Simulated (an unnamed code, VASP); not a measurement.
## Ti28Si19O94 (undercooled, nearly rigid 60TiO2-40SiO2 (mol %) at 1500 K) in two plane-wave programs

Aim: how closely do two programs agree when they are given the same cell, functional and k mesh? Of the first pair: The structure shown is the start of the unnamed-code relaxation below; VASP solves that cell, so the two are compared at the walk's first step.

Program: the unnamed code. Level of theory: plane waves, with VASP 6.6.1 beside it; PBE. Results are calculated unless marked as measured.

## Step 1: The starting structure

The cell holds 141 atoms: 28 Ti, 19 Si and 94 O. Its edges and angles: a = 12.870 Å, b = 13.082 Å, c = 13.037 Å, α = 90.1°, β = 87.9°, γ = 89.4°. As first built, before any earlier steps moved the atoms or strained the cell (in the runner's words): 141 atoms (28 Ti, 19 Si, 94 O) placed at random at 2.96 g/cm^3, melted at 4000 K for 10 ps at fixed volume with the Morse and Coulomb pair potential with partial charges (Pedone, Malavasi, Menziani, Cormack and Segre, J. Phys. Chem. B 110, 11780 (2006)). Snapshot at the end of a hold of 10 ps at 1500 K and zero pressure.

## Step 2: unnamed code: relaxation, PBE

The unnamed code runs on its PAW soft_1 files.

The two programs are compared at the cell with which this relaxation starts, whose forces are those of its first step.

The input, input.yaml:

```yaml
crystal:
  lattice:
    - [12.86738, 0.07136, 0.23987]
    - [0.07136, 13.08137, -0.00749]
    - [0.23987, -0.00749, 13.03456]
  atoms:
    - { symbol: Ti, position: [0.51154, 0.93312, 0.81681] }
    - { symbol: Ti, position: [0.8105, 0.6849, 0.69608] }
    - { symbol: Ti, position: [0.49194, 0.12896, 0.10054] }
    - { symbol: Ti, position: [0.32506, 0.86074, 0.31693] }
    - { symbol: Ti, position: [0.68239, 0.27652, 0.9262] }
    - { symbol: Ti, position: [0.9175, 0.80716, 0.2821] }
    - { symbol: Ti, position: [0.48452, 0.87063, 0.08873] }
    - { symbol: Ti, position: [0.10516, 0.9292, 0.00015] }
    - { symbol: Ti, position: [0.11242, 0.31375, 0.02347] }
    - { symbol: Ti, position: [0.80572, 0.27243, 0.58429] }
    - { symbol: Ti, position: [0.9833, 0.03477, 0.40852] }
    - { symbol: Ti, position: [0.91639, 0.46154, 0.2435] }
    - { symbol: Ti, position: [0.73981, 0.63396, 0.34047] }
    - { symbol: Ti, position: [0.59258, 0.84105, 0.32224] }
    - { symbol: Ti, position: [0.61317, 0.46627, 0.53012] }
    - { symbol: Ti, position: [0.12502, 0.4931, 0.60714] }
    - { symbol: Ti, position: [0.62191, 0.82847, 0.58368] }
    - { symbol: Ti, position: [0.25894, 0.72703, 0.10276] }
    - { symbol: Ti, position: [0.28033, 0.98006, 0.79072] }
    - { symbol: Ti, position: [0.5739, 0.43757, 0.10048] }
    - { symbol: Ti, position: [0.47614, 0.19448, 0.75059] }
    - { symbol: Ti, position: [0.24375, 0.30345, 0.37191] }
    - { symbol: Ti, position: [0.3442, 0.36487, 0.13042] }
    - { symbol: Ti, position: [0.93719, 0.87668, 0.8025] }
    - { symbol: Ti, position: [0.74109, 0.61898, 0.9761] }
    - { symbol: Ti, position: [0.0638, 0.2801, 0.76864] }
    - { symbol: Ti, position: [0.22593, 0.68995, 0.49341] }
    - { symbol: Ti, position: [0.55163, 0.57992, 0.77739] }
    - { symbol: Si, position: [0.1067, 0.62306, 0.27666] }
    - { symbol: Si, position: [0.69215, 0.04183, 0.93581] }
[... 105 atom lines left out ...]
    - { symbol: O, position: [0.41623, 0.05352, 0.79283] }
    - { symbol: O, position: [0.11684, 0.1886, 0.67331] }
    - { symbol: O, position: [0.89299, 0.00523, 0.76006] }
    - { symbol: O, position: [0.6056, 0.51811, 0.6594] }
    - { symbol: O, position: [0.20295, 0.99145, 0.90796] }
    - { symbol: O, position: [0.43021, 0.00534, 0.10051] }
kpoints:
  mp_grid: { grid: [1, 1, 1] }
hamiltonian:
  xc: pbe
  pseudopotentials: { kind: paw, paw: { folder: soft_1 } }
scf:
  occupations: { method: fixed }
output:
  forces: true
  eigenvalues: true
  stress: true
relax:
  f_tol: 0.05
  max_steps: 70
```

Run with:

```bash
$ dft run input.yaml --threads 4 --pin off --max-ram 8192MiB --backend cpu --events-out ev --progress --plain --runs-dir out
```

Numbers of over 12 decimals in the logs are rounded to 6 here.

Output:

```text
Warning: output.stress: scf.convergence.dr2_threshold = 1e-7 eV (the SCF's general default) is looser than the 1.08e-8 eV advised for a printed stress (1e-10 eV for each atom of the cell: 141, of which 108 are counted). What an SCF threshold leaves in a stress goes as its square root, and in the free energy as the threshold itself, and one threshold admits the most on a small cell: [figures from the program's tests c [...]
Engine: dft, aarch64-unknown-linux-gnu
Pseudopotentials: kind: paw
Pseudopotential: Ti, paw, valence charge 12, recommended cutoff 420 eV (normal), soft_1/Ti.paw
Pseudopotential: Si, paw, valence charge 4, recommended cutoff 420 eV (normal), soft_1/Si.paw
Pseudopotential: O, paw, valence charge 6, recommended cutoff 420 eV (normal), soft_1/O.paw
Functional definition: PBE
  parameter kappa = 0.804
  parameter beta = 0.066725
  exchange = pbe_x(kappa = kappa, mu = beta*pi^2/3)
  correlation = pbe_c(beta = beta)
Crystal: 141 atoms, lattice volume = 2193.196 Å³
Basis set: ecut = 420 eV, 42845 PW (Γ), exchange–correlation on 180×180×180 points (8 copies of the dense FFT grid, shifted against one another)
Bands: 629, of which v1, the nominal top of the filled ones, is band 488 counted from 1 (487 counted from 0)
Symmetry: 1 space group operations
Space group: P1 (ITA 1), of the structure as read, at distance tolerance 1.3e-4 Å
k-points: 1
Non-local potential: Ti, projectors of the file, l = 0: 3, l = 1: 2, l = 2: 3, l = 3: 1
Non-local potential: Si, projectors of the file, l = 0: 2, l = 1: 2, l = 2: 1
Non-local potential: O, projectors of the file, l = 0: 2, l = 1: 2, l = 2: 1
PAW form: soft (Blöchl's): semilocal exchange-correlation on the pseudo side does not see the compensation charge
PAW one-centre angular grid: Ti, 590 points (default); XC on 64 Gauss nodes
PAW one-centre angular grid: Si, 110 points (default); XC on 64 Gauss nodes
PAW one-centre angular grid: O, 110 points (default); XC on 64 Gauss nodes
Initial density: superposition of atomic densities (chi_scale 0.1, normalization cell, long waves kept (reshape's long-wave potential 0.78 eV rms))
Initial wavefunctions: pseudopotential atomic-orbital guess
Functional: x = pbe(κ = 0.804, μ = 0.219515), c = pbe(β = 0.066725)
SCF iter   1: F=—  HF=-135635.690190 eV  |F-HF|=—  |Δ(HF+E_count)|=         —  Δρ=7.94e-2  dr2=3.05e2  ethr=3.10e-3  ⟨swp⟩=5.0  Hψ=2363  notcnv=0  defer=136
preconditioner: auto → Resta (q_TF=auto, 2.384 Å⁻¹)  ε∞=6.1  [insulator: Δε(μ)=0.058 eV  Ē_g=9.600 eV  n_scr=476 (ndim 8)  ℏωp=21.7 eV  f_vac=0.097  ε∞_Penn≈6.1]
SCF iter   2: F=—  HF=-135591.101254 eV  |F-HF|=—  |Δ(HF+E_count)|=    4.46e1  Δρ=4.90e-2  dr2=6.15e1  ethr=3.10e-3  ⟨swp⟩=3.0  Hψ=1227  notcnv=0  defer=133
SCF iter   3: F=—  HF=-135580.863903 eV  |F-HF|=—  |Δ(HF+E_count)|=    1.02e1  Δρ=3.07e-2  dr2=2.19e1  ethr=3.10e-3  ⟨swp⟩=3.0  Hψ=1222  notcnv=0  defer=136
SCF iter   4: F=—  HF=-135578.571297 eV  |F-HF|=—  |Δ(HF+E_count)|=    2.29e0  Δρ=1.43e-2  dr2=5.75e0  ethr=2.25e-3  ⟨swp⟩=3.0  Hψ=810  notcnv=0  defer=136
SCF iter   5: F=—  HF=-135578.137565 eV  |F-HF|=—  |Δ(HF+E_count)|=   4.34e-1  Δρ=6.50e-3  dr2=1.18e0  ethr=5.89e-4  ⟨swp⟩=3.0  Hψ=1020  notcnv=0  defer=139
SCF iter   6: F=—  HF=-135578.251129 eV  |F-HF|=—  |Δ(HF+E_count)|=   1.14e-1  Δρ=2.95e-3  dr2=2.81e-1  ethr=1.21e-4  ⟨swp⟩=4.0  Hψ=802  notcnv=0  defer=139
SCF iter   7: F=—  HF=-135578.344604 eV  |F-HF|=—  |Δ(HF+E_count)|=   9.35e-2  Δρ=1.97e-3  dr2=1.14e-1  ethr=2.88e-5  ⟨swp⟩=5.0  Hψ=957  notcnv=0  defer=139
SCF iter   8: F=—  HF=-135578.389833 eV  |F-HF|=—  |Δ(HF+E_count)|=   4.52e-2  Δρ=1.21e-3  dr2=4.01e-2  ethr=1.17e-5  ⟨swp⟩=4.0  Hψ=1216  notcnv=0  defer=139
SCF iter   9: F=—  HF=-135578.399388 eV  |F-HF|=—  |Δ(HF+E_count)|=   9.55e-3  Δρ=4.31e-4  dr2=5.48e-3  ethr=4.11e-6  ⟨swp⟩=4.0  Hψ=1122  notcnv=0  defer=139
SCF iter  10: F=—  HF=-135578.403429 eV  |F-HF|=—  |Δ(HF+E_count)|=   4.04e-3  Δρ=2.36e-4  dr2=1.81e-3  ethr=5.62e-7  ⟨swp⟩=3.0  Hψ=949  notcnv=0  defer=139
[...]
- { symbol: Si, position: [0.324692, 0.091353, 0.428746] }
    - { symbol: Si, position: [0.216946, 0.585275, 0.890563] }
    - { symbol: Si, position: [0.152951, 0.087774, 0.597205] }
    - { symbol: Si, position: [0.016688, 0.120392, 0.163477] }
    - { symbol: Si, position: [0.726142, 0.00427234, 0.455713] }
    - { symbol: Si, position: [0.037679, 0.731252, 0.625255] }
    - { symbol: Si, position: [0.742978, 0.854478, 0.083990] }
    - { symbol: Si, position: [0.842547, 0.432744, 0.780016] }
    - { symbol: Si, position: [0.354350, 0.449279, 0.545003] }
    - { symbol: Si, position: [0.543468, 0.167094, 0.489686] }
    - { symbol: Si, position: [0.368463, 0.420052, 0.791852] }
    - { symbol: Si, position: [0.614035, 0.250127, 0.277402] }
    - { symbol: Si, position: [0.851808, 0.123790, 0.773647] }
    - { symbol: O, position: [0.561580, 0.812171, 0.466610] }
    - { symbol: O, position: [0.773418, 0.127186, 0.881388] }
    - { symbol: O, position: [0.831776, 0.852148, 0.170959] }
    - { symbol: O, position: [0.031672, 0.442940, 0.523731] }
    - { symbol: O, position: [0.335421, 0.849704, 0.773064] }
    - { symbol: O, position: [0.913804, 0.709877, 0.604789] }
    - { symbol: O, position: [0.651668, 0.618847, 0.868761] }
    - { symbol: O, position: [0.038595, 0.817484, 0.717437] }
    - { symbol: O, position: [0.557341, 0.152342, 0.223854] }
    - { symbol: O, position: [0.752666, 0.375068, 0.851344] }
    - { symbol: O, position: [0.691634, 0.350161, 0.547501] }
    - { symbol: O, position: [0.083107, 0.616307, 0.655773] }
    - { symbol: O, position: [0.304432, 0.721202, 0.611194] }
    - { symbol: O, position: [0.611287, 0.114458, 0.00328333] }
    - { symbol: O, position: [0.204944, 0.642927, 0.196356] }
    - { symbol: O, position: [0.665959, 0.539625, 0.069523] }
    - { symbol: O, position: [0.295576, 0.177899, 0.343158] }
    - { symbol: O, position: [0.913731, 0.408877, 0.370881] }
    - { symbol: O, position: [0.861879, 0.368910, 0.673790] }
    - { symbol: O, position: [0.086010, 0.217627, 0.120344] }
    - { symbol: O, position: [0.293761, 0.979773, 0.389355] }
    - { symbol: O, position: [0.239367, 0.367371, 0.046402] }
    - { symbol: O, position: [0.880240, 0.564535, 0.965073] }
    - { symbol: O, position: [0.057720, 0.019166, 0.099098] }
[...]
- { symbol: O, position: [0.467413, 0.867358, 0.271961] }
    - { symbol: O, position: [0.884367, 0.351140, 0.168321] }
    - { symbol: O, position: [0.416003, 0.053458, 0.787921] }
    - { symbol: O, position: [0.115576, 0.183097, 0.672165] }
    - { symbol: O, position: [0.892287, 0.00593499, 0.759086] }
    - { symbol: O, position: [0.604478, 0.523534, 0.662078] }
    - { symbol: O, position: [0.203426, 0.990466, 0.899847] }
    - { symbol: O, position: [0.436976, 0.00476806, 0.104559] }
```

Elapsed: 9.2 min, on 4 threads of Arm Neoverse V1, shared host; peak memory 3.5 GiB.

The column dr2 measures how far the density is from self-consistency, as an energy; F and HF (Harris–Foulkes) agree once it is small.

## Step 3: VASP: single point, PBE, start cell, pair 1

The same cell, functional and mesh now go to VASP, with its own data sets.

Lines of VASP's logs that name or quote its potential files are left out.

The input, INCAR:

```
SYSTEM = Ti28Si19O94
PREC = Accurate
ENCUT = 520
EDIFF = 1E-06
NELM = 120
ISMEAR = 0
SIGMA = 0.01
LREAL = Auto
ALGO = Normal
GGA = PE
NBANDS = 586
LASPH = .TRUE.
LORBIT = 11
LWAVE = .FALSE.
LCHARG = .FALSE.
ISIF = 2
GGA_COMPAT = .FALSE.
EFERMI = MIDGAP
```

The input, POSCAR:

```
Ti28Si19O94
1.0
   12.8673800000      0.0713600000      0.2398700000
    0.0713600000     13.0813700000     -0.0074900000
    0.2398700000     -0.0074900000     13.0345600000
Ti Si O
28 19 94
Direct
    0.5115403215      0.9331220205      0.8168120678
    0.8105034783      0.6849035018      0.6960813758
    0.4919402072      0.1289580659      0.1005376628
    0.3250587844      0.8607414689      0.3169324552
    0.6823922569      0.2765185690      0.9261981757
    0.9175009641      0.8071585827      0.2821011727
    0.4845188085      0.8706266507      0.0887332957
    0.1051617932      0.9291990645      0.0001484163
    0.1124224118      0.3137479717      0.0234670912
    0.8057200034      0.2724317222      0.5842907207
    0.9833025111      0.0347663400      0.4085213177
    0.9163913645      0.4615365319      0.2435020524
    0.7398080932      0.6339593959      0.3404710699
    0.5925826967      0.8410531065      0.3222400047
    0.6131680820      0.4662672902      0.5301223604
    0.1250198300      0.4931001925      0.6071401577
    0.6219116047      0.8284676727      0.5836811742
    0.2589392571      0.7270333129      0.1027601791
    0.2803284554      0.9800592951      0.7907208419
    0.5738987180      0.4375687856      0.1004802851
    0.4761402368      0.1944784508      0.7505926464
    0.2437508720      0.3034538092      0.3719116217
    0.3442020765      0.3648711554      0.1304201394
    0.9371872239      0.8766767595      0.8025022102
    0.7410903923      0.6189815593      0.9761028235
    0.0637999448      0.2801009646      0.7686407722
    0.2259287561      0.6899486338      0.4934093813
    0.5516309107      0.5799207776      0.7773890258
    0.1067020287      0.6230584369      0.2766623570
    0.6921488168      0.0418318178      0.9358112267
[... 105 atom lines left out ...]
    0.4162312087      0.0535216128      0.7928276441
    0.1168408105      0.1885968613      0.6733089560
    0.8929876651      0.0052264590      0.7600592728
    0.6055977755      0.5181126644      0.6594020761
    0.2029518112      0.9914495172      0.9079588345
    0.4302125882      0.0053398744      0.1005131667
```

The input, KPOINTS:

```
Automatic mesh
0
Gamma
1 1 1
0 0 0
```

The projector-augmented-wave data sets are Ti_sv, Si and O (PBE family, release 64).

Run with:

```bash
$ export OMP_NUM_THREADS=3
$ mpirun -np 1 vasp_gam
```

Output:

```text
[banner, memory and clock lines left out]
running    1 mpi-ranks, on    1 nodes
[...]
Offloading initialized ...    1 GPUs detected
[...]
LDA part: xc-table for (Slater+PW92), standard interpolation
 POSCAR, INCAR and KPOINTS ok, starting setup
[...]
entering main loop
       N       E                     dE             d eps       ncg     rms          rms(c)
DAV:   1     0.160566431153E+05    0.16057E+05   -0.54384E+05  1172   0.185E+03
DAV:   2     0.217360614693E+04   -0.13883E+05   -0.13094E+05  1212   0.552E+02
DAV:   3    -0.115591499335E+04   -0.33295E+04   -0.32086E+04  1364   0.249E+02
DAV:   4    -0.146061813072E+04   -0.30470E+03   -0.30371E+03  1584   0.843E+01
[...]
DAV:  19    -0.118993050872E+04   -0.81061E-05   -0.36244E-05  1408   0.153E-02    0.149E-02
DAV:  20    -0.118993050628E+04    0.24357E-05   -0.20569E-05  1616   0.940E-03    0.676E-03
DAV:  21    -0.118993050584E+04    0.44460E-06   -0.53902E-06  1216   0.407E-03
   1 F= -.11899305E+04 E0= -.11899305E+04  d E =0.000000E+00
```

From OUTCAR (step 3):

```text
  FREE ENERGIE OF THE ION-ELECTRON SYSTEM (eV)
  ---------------------------------------------------
  free  energy   TOTEN  =     -1189.9305058383 eV

  energy  without entropy=    -1189.9305058383  energy(sigma->0) =    -1189.93050584
```

The run ends at a pressure of -3.84 GPa, with forces up to 0.45 eV/Å.

## Step 4: Comparison

Known differences besides the potentials themselves: fixed occupations in the unnamed code, narrow Gaussian smearing in VASP; the cutoff is 420 eV in the unnamed code and 520 eV in VASP (PREC = Accurate, projectors in real space). Total energies have different zeros and are not compared.

Forces on 9 of the 141 atoms, those with the largest forces and the largest differences (eV/Å; atoms numbered as in POSCAR):

```
atom         unnamed x, y, z            VASP x, y, z
Ti21     0.225, 0.266, 0.107     0.134, 0.190, 0.058
 O53    0.140, -0.025, 0.382    0.153, -0.012, 0.338
 O64    -0.046, 0.054, 0.443    -0.028, 0.019, 0.407
 O72   -0.310, 0.007, -0.254   -0.269, 0.026, -0.246
 O78    -0.063, 0.392, 0.023    -0.040, 0.367, 0.005
 O92    0.191, -0.427, 0.064    0.152, -0.347, 0.050
O100   -0.035, -0.403, 0.315   -0.045, -0.346, 0.279
O109  -0.328, -0.055, -0.104  -0.218, -0.030, -0.040
O129    0.356, -0.098, 0.319    0.271, -0.108, 0.206
```

The forces differ by 28 meV/Å r.m.s., which is 21.2 % of the r.m.s. force of 0.133 eV/Å (both taken over all components).

## Step 5: unnamed code: relaxation, PBE

This run makes the geometry at which the two programs are then compared.

The structure compared here is the end of the unnamed-code relaxation.

This is the run of step 2 again, met here at its other cell.

## Step 6: VASP: single point, PBE, relaxed atoms in a fixed cell, pair 2

The same cell, functional and mesh now go to VASP, with its own data sets.

Edit INCAR of step 3 so:

```diff
@@ -2,3 +2,3 @@
 PREC = Accurate
-ENCUT = 520
+ENCUT = 600
 EDIFF = 1E-06
```

The input, POSCAR:

```
Ti28Si19O94
1.0
   12.8673800000      0.0713600000      0.2398700000
    0.0713600000     13.0813700000     -0.0074900000
    0.2398700000     -0.0074900000     13.0345600000
Ti Si O
28 19 94
Direct
    0.5124500000      0.9375700000      0.8159400000
    0.8112800000      0.6838600000      0.7002400000
    0.4983100000      0.1271000000      0.1034700000
    0.3271500000      0.8613800000      0.3178400000
    0.6831100000      0.2757900000      0.9270900000
    0.9129700000      0.8075000000      0.2813000000
    0.4850800000      0.8701300000      0.0841400000
    0.1064600000      0.9337900000      0.9949500000
    0.1154400000      0.3125200000      0.0208300000
    0.8059300000      0.2781400000      0.5892100000
    0.9809300000      0.0347000000      0.4046600000
    0.9150400000      0.4630400000      0.2448600000
    0.7385700000      0.6341800000      0.3450300000
    0.5914300000      0.8386200000      0.3303900000
    0.6120300000      0.4695400000      0.5350200000
    0.1240800000      0.4907200000      0.6096900000
    0.6256700000      0.8299600000      0.5879700000
    0.2577900000      0.7311700000      0.1005200000
    0.2805200000      0.9782900000      0.7835200000
    0.5750200000      0.4346000000      0.1011900000
    0.4767600000      0.1961400000      0.7495300000
    0.2436600000      0.3041000000      0.3720000000
    0.3461100000      0.3588500000      0.1303500000
    0.9383100000      0.8778900000      0.7998800000
    0.7410400000      0.6152300000      0.9771000000
    0.0645200000      0.2741500000      0.7671500000
    0.2248100000      0.6876100000      0.4916900000
    0.5489700000      0.5819300000      0.7798200000
    0.1038200000      0.6272400000      0.2736700000
    0.6943300000      0.0409700000      0.9368100000
[... 105 atom lines left out ...]
    0.4160000000      0.0534600000      0.7879200000
    0.1155800000      0.1831000000      0.6721700000
    0.8922900000      0.0059300000      0.7590900000
    0.6044800000      0.5235300000      0.6620800000
    0.2034300000      0.9904700000      0.8998500000
    0.4369800000      0.0047700000      0.1045600000
```

KPOINTS is that of step 3.

Output:

```text
[... set-up lines as in an earlier step ...]
 entering main loop
       N       E                     dE             d eps       ncg     rms          rms(c)
DAV:   1     0.171202068287E+05    0.17120E+05   -0.58515E+05  1172   0.205E+03
DAV:   2     0.244688337501E+04   -0.14673E+05   -0.13884E+05  1212   0.586E+02
DAV:   3    -0.110784862493E+04   -0.35547E+04   -0.34046E+04  1364   0.262E+02
DAV:   4    -0.145672647108E+04   -0.34888E+03   -0.34771E+03  1568   0.908E+01
[...]
DAV:  19    -0.119060656375E+04   -0.40956E-05   -0.35586E-05  1440   0.147E-02    0.129E-02
DAV:  20    -0.119060656149E+04    0.22583E-05   -0.16998E-05  1584   0.873E-03    0.669E-03
DAV:  21    -0.119060656087E+04    0.62169E-06   -0.43394E-06  1176   0.379E-03
   1 F= -.11906066E+04 E0= -.11906066E+04  d E =0.000000E+00
```

OUTCAR, selected parts (step 6):

```text
  FREE ENERGIE OF THE ION-ELECTRON SYSTEM (eV)
  ---------------------------------------------------
  free  energy   TOTEN  =     -1190.6065608664 eV

  energy  without entropy=    -1190.6065608664  energy(sigma->0) =    -1190.60656087
```

The run ends at a pressure of -1.15 GPa, with forces up to 0.14 eV/Å.

## Step 7: Differences

What differs besides the data sets and the points named for the pairs above, as far as they apply: the cutoff is 420 eV in the unnamed code and 600 eV in VASP (PREC = Accurate, projectors in real space). Total energies have different zeros and are not compared.

The two programs side by side:

```
              quantity  unnamed  VASP  difference
        pressure (GPa)   -1.29  -1.15       -0.14
gap on the k mesh (eV)   2.510  2.479      +0.031
```

Forces on 7 of the 141 atoms, those with the largest forces and the largest differences (eV/Å; atoms numbered as in POSCAR):

```
atom         unnamed x, y, z            VASP x, y, z
 Ti4   0.000, -0.023, -0.018     0.058, 0.011, 0.074
 Ti5  -0.003, -0.001, -0.003   0.023, -0.097, -0.059
Ti16    0.013, 0.006, -0.005    0.064, 0.048, -0.032
Ti21     0.006, 0.002, 0.003  -0.094, -0.072, -0.056
Ti27   0.011, -0.005, -0.018    0.007, -0.088, 0.035
O109     0.008, 0.002, 0.004     0.119, 0.029, 0.073
O129     0.013, 0.011, 0.025  -0.073, -0.003, -0.094
```

The forces differ by 28 meV/Å r.m.s., where the r.m.s. force is 0.007 eV/Å in the unnamed code and 0.029 eV/Å in VASP: the atoms lie near their places of rest in the unnamed code, so a percentage would say little (all taken over all components). A gap on the mesh is an upper bound, since the band edges may lie between its points.

## Step 8: Summary of results

- r.m.s. force difference (single point, PBE, start cell, pair 1): 28 meV/Å
- r.m.s. force difference (single point, PBE, relaxed atoms in a fixed cell, pair 2): 28 meV/Å

What this shows: The r.m.s. force difference is 28 meV/Å (single point, PBE, start cell, pair 1), beyond the 12 meV/Å picked in this series as the mark of a large difference. What causes the difference of the single point, PBE, start cell, pair 1 pair stays open here. What causes the difference of the single point, PBE, relaxed atoms in a fixed cell, pair 2 pair stays open here. How closely two codes agree says nothing of how well the functional describes the real material.

[Lines on the potential files, build, host, timing and source positions are cut from VASP's logs without a mark.]

[Logs are printed without paths, hosts, clocks, repeated set-up lines and the standing remarks that a program may print on its own settings, such as how far it seeks lower states.]

[Hosts, paths, dates, database ids (printed as entryN), source tags and the programs' standing remarks are cut or masked in the printed files.]

[VASP runs that did not converge can be left out without a line of their own.]
